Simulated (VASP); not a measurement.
# Mg8B16C15 (a cell with a defect) in VASP: single point with LDA

Aim: the single point of Mg8B16C15 (a cell with a defect) with LDA.

All numbers are computed with VASP 6.6.1; they aren't measurements. Logs are shortened: lines on timing, memory, paths and dates and some standing lists are left out, and cuts for length are marked.

### 1 The cell of the first run

The cell holds a defect, 39 atoms: a = 8.421 Å, b = 8.421 Å, c = 5.491 Å, α = 90.00°, β = 90.00°, γ = 65.96°.

### 2 Single point, LDA

File INCAR:

```
SYSTEM = Mg8B16C15
PREC = Accurate
ENCUT = 520
EDIFF = 1E-6
ISMEAR = -1
SIGMA = 0.01
LREAL = Auto
LASPH = .TRUE.
NELM = 60
ALGO = Normal
ISIF = 2
LWAVE = .FALSE.
LCHARG = .TRUE.
GGA = CA
LELF = .TRUE.
LVHAR = .TRUE.
NBANDS = 87
```

File KPOINTS:

```
regular mesh
0
G
  1 1 1
  0 0 0
```

File POSCAR:

```
Mg8B16C15
1.0
    4.5839536300      7.0641411600      0.0000000000
   -4.5839536300      7.0641411600      0.0000000000
    0.0000000000      0.0000000000      5.4907107500
Mg B C
8 16 15
Direct
    0.0097550610      0.4984473414      0.2497827086
    0.5037261969     -0.0178441660      0.2497680988
   -0.0089325630      0.0034025984     -0.0001121332
    0.5061268937      0.4986072139      0.0010720830
    0.0023809628      0.5037348732      0.7497802221
    0.4940192281      0.0147368773      0.7497752324
   -0.0088476623      0.0033679193      0.4996555782
    0.5060523179      0.4986306454      0.4984827794
    0.3148057713      0.4137049665      0.2497861822
    0.8095841930      0.9095608874      0.2497901344
    0.1811486064      0.0899508394      0.2497421165
    0.7110711945      0.5677739559      0.2497595946
    0.3933750424      0.8243516059     -0.0337037824
    0.9102980686      0.3134543084      0.0006868016
    0.0901258959      0.6912498962     -0.0003975515
    0.5895123382      0.1891911577      0.0009937181
    0.3126001608      0.4136401965      0.7498073007
    0.8077831304      0.9092384214      0.7497851007
    0.1788874412      0.0927159732      0.7497605636
    0.6932123409      0.5858601910      0.7497774032
    0.3934145411      0.8243429218      0.5331797460
    0.9102686325      0.3134674663      0.4988197403
    0.0901066735      0.6912517410      0.4999573590
    0.5895473148      0.1891695778      0.4985895101
   -0.0107394981      0.2260217816      0.2497450378
    0.5162809824      0.2815508822      0.2497658493
    1.0126400812      0.7802434710      0.2497731994
    0.2247703710      0.4912203296     -0.0000568316
    0.7200605279     -0.0122477015      0.0001135390
    0.2680676680      1.0082453519     -0.0001393578
    0.7728990176      0.5087772827     -0.0005167424
   -0.0103843758      0.2329040108      0.7497643370
    0.4951439182      0.7163495765      0.7497596011
    0.5101388294      0.2764174951      0.7497910973
    1.0105579140      0.7786752975      0.7497694445
    0.2247855951      0.4912111983      0.4996267688
    0.7200444757     -0.0122491377      0.4994345611
    0.2680817676      1.0082457960      0.4996427509
    0.7729146113      0.5087579537      0.5000501662
```

Potentials or basis: VASP PAW LDA potentials, release 64 (Mg, B, C).

On the command line:

```
$ cat potpaw_LDA.64/Mg/POTCAR potpaw_LDA.64/B/POTCAR potpaw_LDA.64/C/POTCAR > POTCAR
$ mpirun -np 1 vasp_gam > vasp.out
```

OUTCAR:

```text
SYSTEM = Mg8B16C15
   PREC = Accurate
   ENCUT = 520
   EDIFF = 1E-6
   ISMEAR = -1
   LREAL = Auto
   LASPH = .TRUE.
   NELM = 60
   ISIF = 2
   GGA = CA

 ion  position               nearest neighbor table
   1  0.010  0.498  0.250-  28 2.25  36 2.25  12 2.34   9 2.37  25 2.37  27 2.38  39 2.39  31 2.39
                            23 2.42  15 2.42  22 2.46  14 2.46   5 2.75   5 2.75
   2  0.504  0.982  0.250-  37 2.30  29 2.30  38 2.35  30 2.35  10 2.39  21 2.46  13 2.46  11 2.49
                            16 2.54  24 2.54  26 2.57   6 2.76   6 2.76
   3  0.991  0.003  1.000-  27 2.27  35 2.29  25 2.32  29 2.34  30 2.35  32 2.37  15 2.41  10 2.41
                            14 2.42  18 2.43  19 2.43  11 2.43   7 2.74   7 2.75
   4  0.506  0.499  0.001-  26 2.26  33 2.27  31 2.28  34 2.31  28 2.40  16 2.41  20 2.42   9 2.43
                            12 2.45  17 2.45  13 2.52   8 2.73   8 2.76
   5  0.002  0.504  0.750-  28 2.29  36 2.29  32 2.33  35 2.34  31 2.36  39 2.36  17 2.41  20 2.41
                            23 2.42  15 2.42  14 2.47  22 2.47   1 2.75   1 2.75
   6  0.494  0.015  0.750-  34 2.26  37 2.28  29 2.28  30 2.37  38 2.37  24 2.38  16 2.38  13 2.41
                            21 2.41  18 2.42  19 2.46  33 2.51   2 2.76   2 2.76
   7  0.991  0.003  0.500-  27 2.27  35 2.29  25 2.32  37 2.34  38 2.35  32 2.37  23 2.41  10 2.41
                            22 2.42  18 2.43  19 2.43  11 2.43   3 2.74   3 2.75
   8  0.506  0.499  0.498-  26 2.26  33 2.27  39 2.28  34 2.31  36 2.39  24 2.41  20 2.42   9 2.43
                            12 2.45  17 2.45  21 2.52   4 2.73   4 2.76
   9  0.315  0.414  0.250-  36 1.57  28 1.57  26 1.61   1 2.37   8 2.43   4 2.43
[... 16 lines left out ...]
  26  0.516  0.282  0.250-  16 1.57  24 1.57   9 1.61   4 2.26   8 2.26   2 2.57
  27  0.013  0.780  0.250-  15 1.57  23 1.57  10 1.61   7 2.27   3 2.27   1 2.38
[... 10 lines left out ...]
  38  0.268  0.008  0.500-  21 1.49  11 1.58  19 1.59   2 2.35   7 2.35   6 2.37
  39  0.773  0.509  0.500-  12 1.48  20 1.55  22 1.58   8 2.28   5 2.36   1 2.39

  LATTYP: Found a base centered orthorhombic cell.
 ALAT       =     9.1679072600
 B/A-ratio  =     1.5410585992
 C/A-ratio  =     0.5989055729

  Lattice vectors:

 A1 = (   4.5839536300,  -7.0641411600,   0.0000000000)
 A2 = (   4.5839536300,   7.0641411600,   0.0000000000)
 A3 = (   0.0000000000,   0.0000000000,   5.4907107500)

Analysis of symmetry for initial positions (statically):
=====================================================================
 Subroutine PRICEL returns:
 Original cell was already a primitive cell.

 Routine SETGRP: Setting up the symmetry group for a
 base centered orthorhombic supercell.

 Subroutine GETGRP returns: Found  1 space group operations
 (whereof  1 operations were pure point group operations)
 out of a pool of  8 trial point group operations.

The static configuration has the point symmetry C_1 .

Analysis of symmetry for dynamics (positions and initial velocities):
[... 176 lines left out ...]
   ISMEAR =    -1;   SIGMA  =   0.01  broadening in eV -4-tet -1-fermi 0-gaus
   EFERMI_NEDOS =   21; number of points for ismear=-14 and -15
   IALGO  =     38    algorithm
   IMIX   =      4    mixing-type and parameters
     AMIX     =   0.40;   BMIX     =  1.00
     AMIX_MAG =   1.60;   BMIX_MAG =  1.00
  volume/ion in A,a.u.               =       9.12        61.53
  Fermi-wavevector in a.u.,A,eV,Ry     =   1.152292  2.177517 18.065512  1.327778
  Thomas-Fermi vector in A             =   2.288944
   LORBIT       =      0    0 simple, 1 ext, 2 COOP (PROOUT), +10 PAW based schemes
   GGA     = CA    functional components
   LHFCALC =     F    Hartree Fock is set to
   AEXX    =    0.0000 exact exchange contribution
   IVDW    =     0    specifies the selected vdW correction
   LEPSILON=     F    determine dielectric tensor
   LRPA    =     F    only Hartree local field effects (RPA)
 non-spin polarized calculation
  energy-cutoff  :      520.00
  volume of cell :      355.60
 maximum number of plane-waves:      4800
 NGX is ok and might be reduce to    64
   NGX = 31   NGY = 31   NGZ = 21

 number of electron     123.9999986 magnetization

 Free energy of the ion-electron system (eV)
  ---------------------------------------------------
  ext. energy  EPLUGINS =         0.00000000
  ---------------------------------------------------
  free energy    TOTEN  =      -283.07745275 eV

  energy without entropy =     -283.07745265  energy(sigma->0) =     -283.07745270

 E-fermi :   6.0123     XC(G=0): -11.0277

 val. band max:        5.8549418686   @ k =   0.0000   0.0000   0.0000
 cond. band min:       6.1696868435   @ k =   0.0000   0.0000   0.0000
 fundamental gap:      0.3147449748
 Fermi energy:         6.0123138190

 k-point     1 :       0.0000    0.0000    0.0000
  band No.  band energies     occupation
      1     -10.2783      2.00000
      2      -9.6409      2.00000
      3      -8.9772      2.00000
      4      -8.7455      2.00000
      5      -8.7208      2.00000
      6      -8.5246      2.00000
[... 66 lines left out ...]
     73       8.4661      0.00000
     74       8.6552      0.00000
 [bands above 74 left out]

------------------------ aborting loop because EDIFF is reached ----------------------------------------

  FORCE on cell =-STRESS in cart. coord.  units (eV):
  Direction    XX          YY          ZZ          XY          YZ          ZX
  --------------------------------------------------------------------------------------
  -------------------------------------------------------------------------------------
  Total      -24.4767218     -2.4783857     20.0160743      1.0699388     -0.0030611     -0.0047818
  in kB     -110.2822679    -11.1666097     90.1843836      4.8207142     -0.0137920     -0.0215447
  external PRESSURE =     -10.4214980 kB  Pullay stress =       0.0000000 kB

 VOLUME and BASIS-vectors are now :
 -----------------------------------------------------------------------------
  energy-cutoff  :      520.00
  volume of cell :      355.60
      direct lattice vectors                 reciprocal lattice vectors
     4.583953630  7.064141160  0.000000000     0.109076147  0.070780013  0.000000000
    -4.583953630  7.064141160  0.000000000    -0.109076147  0.070780013  0.000000000
     0.000000000  0.000000000  5.490710750     0.000000000  0.000000000  0.182125784

 POSITION                                       TOTAL-FORCE (eV/Angst)
 -----------------------------------------------------------------------------------
     -2.24014      3.59001      1.37148        -0.128061     -0.254342     -0.000170
     -2.19310     10.49648      1.37140         0.016603     -0.179947     -0.000086
      4.52741      7.02508      5.49010         0.074048      0.074275      0.107097
      0.03447      7.09758      0.00589         0.121501      0.368372      0.029157
     -2.29818      3.57527      4.11683        -0.331775     -0.067455     -0.000037
      2.19701      3.59392      4.11680         0.175570     -0.160663     -0.000268
[... 31 lines left out ...]
      1.19108      1.95202      2.74339        -0.107198     -0.041192     -0.119888
      1.21088      9.05392      2.74563        -0.038658     -0.286173      0.293604
 -----------------------------------------------------------------------------------
    total drift:                                0.020656      0.021644     -0.006811

  FREE ENERGIE OF THE ION-ELECTRON SYSTEM (eV)
  ---------------------------------------------------
  free  energy   TOTEN  =      -283.0774527502 eV

  energy  without entropy=     -283.0774526522  energy(sigma->0) =     -283.07745270
```

OSZICAR:

```text
N       E                     dE             d eps       ncg     rms          rms(c)
DAV:   1     0.783375398339E+03    0.78338E+03   -0.63985E+04   174   0.135E+03
DAV:   2    -0.214173439434E+03   -0.99755E+03   -0.91709E+03   260   0.289E+02
DAV:   3    -0.317260492541E+03   -0.10309E+03   -0.10126E+03   212   0.911E+01
DAV:   4    -0.320361026333E+03   -0.31005E+01   -0.30931E+01   212   0.171E+01
DAV:   5    -0.320441358487E+03   -0.80332E-01   -0.80290E-01   212   0.279E+00    0.280E+01
DAV:   6    -0.287373167215E+03    0.33068E+02   -0.75032E+01   204   0.211E+01    0.119E+01
DAV:   7    -0.283638758275E+03    0.37344E+01   -0.10853E+01   204   0.889E+00    0.627E+00
DAV:   8    -0.283102763479E+03    0.53599E+00   -0.20668E+00   212   0.392E+00    0.135E+00
DAV:   9    -0.283081367809E+03    0.21396E-01   -0.15790E-01   204   0.116E+00    0.606E-01
DAV:  10    -0.283077913296E+03    0.34545E-02   -0.20795E-02   204   0.437E-01    0.213E-01
DAV:  11    -0.283077460078E+03    0.45322E-03   -0.33260E-03   204   0.179E-01    0.824E-02
DAV:  12    -0.283077454356E+03    0.57212E-05   -0.48138E-04   204   0.710E-02    0.419E-02
DAV:  13    -0.283077452543E+03    0.18134E-05   -0.42237E-05   196   0.229E-02    0.195E-02
DAV:  14    -0.283077452952E+03   -0.40913E-06   -0.20506E-05   204   0.131E-02    0.502E-03
DAV:  15    -0.283077452750E+03    0.20203E-06   -0.17439E-06   116   0.497E-03
   1 F= -.28307745E+03 E0= -.28307745E+03  d E =-.979845E-07
```

Wall time 41 s (1 thread of Intel Xeon Platinum 8375C at 2.90GHz (Ice Lake), shared host); peak memory 0.33 GiB.

What came out:

```yaml
Free_energy: -283.0775 eV
Pressure: -1.0 GPa
Largest_force: 0.857 eV/Å
```

Forces in eV/Å, atoms in the order of the input:
```
Mg  -0.128 -0.254  0.000
Mg   0.017 -0.180  0.000
Mg   0.074  0.074  0.107
Mg   0.122  0.368  0.029
Mg  -0.332 -0.067  0.000
Mg   0.176 -0.161  0.000
Mg   0.073  0.072 -0.107
Mg   0.123  0.370 -0.029
B    0.127 -0.416 -0.001
B   -0.218 -0.264 -0.002
B    0.366  0.176  0.003
B   -0.143 -0.327  0.004
B    0.056 -0.132 -0.139
B   -0.204  0.114  0.315
B   -0.067 -0.060 -0.111
B    0.048 -0.024  0.062
B    0.026  0.223 -0.003
B   -0.107 -0.533 -0.001
B    0.050 -0.166 -0.001
B    0.111  0.259 -0.003
B    0.054 -0.133  0.140
B   -0.198  0.115 -0.313
B   -0.064 -0.059  0.110
B    0.041 -0.025 -0.065
C   -0.427 -0.067  0.002
C   -0.053 -0.150  0.005
C    0.247  0.299  0.000
C    0.014  0.066  0.043
C   -0.032  0.173 -0.038
C   -0.107 -0.042  0.122
C   -0.031 -0.283 -0.296
C    0.008 -0.023 -0.003
C    0.272  0.813 -0.001
C   -0.127 -0.168  0.003
C    0.397  0.499 -0.001
C    0.012  0.065 -0.043
C   -0.028  0.175  0.038
C   -0.107 -0.041 -0.120
C   -0.039 -0.286  0.294
```

Stress tensor (GPa, compression positive):
```
-11.03   0.48   0.00
  0.48  -1.12   0.00
  0.00   0.00   9.02
```

Levels at points of the mesh, in eV from the Fermi level:
```
           k point  band 59  band 60  band 61  band 62  band 63  band 64  band 65  band 66
(0.00, 0.00, 0.00)    -2.29    -1.85    -1.78    -0.16     0.16     0.26     0.76     1.16
```

Caveat: the k points lie up to 1.14 Å⁻¹ apart.
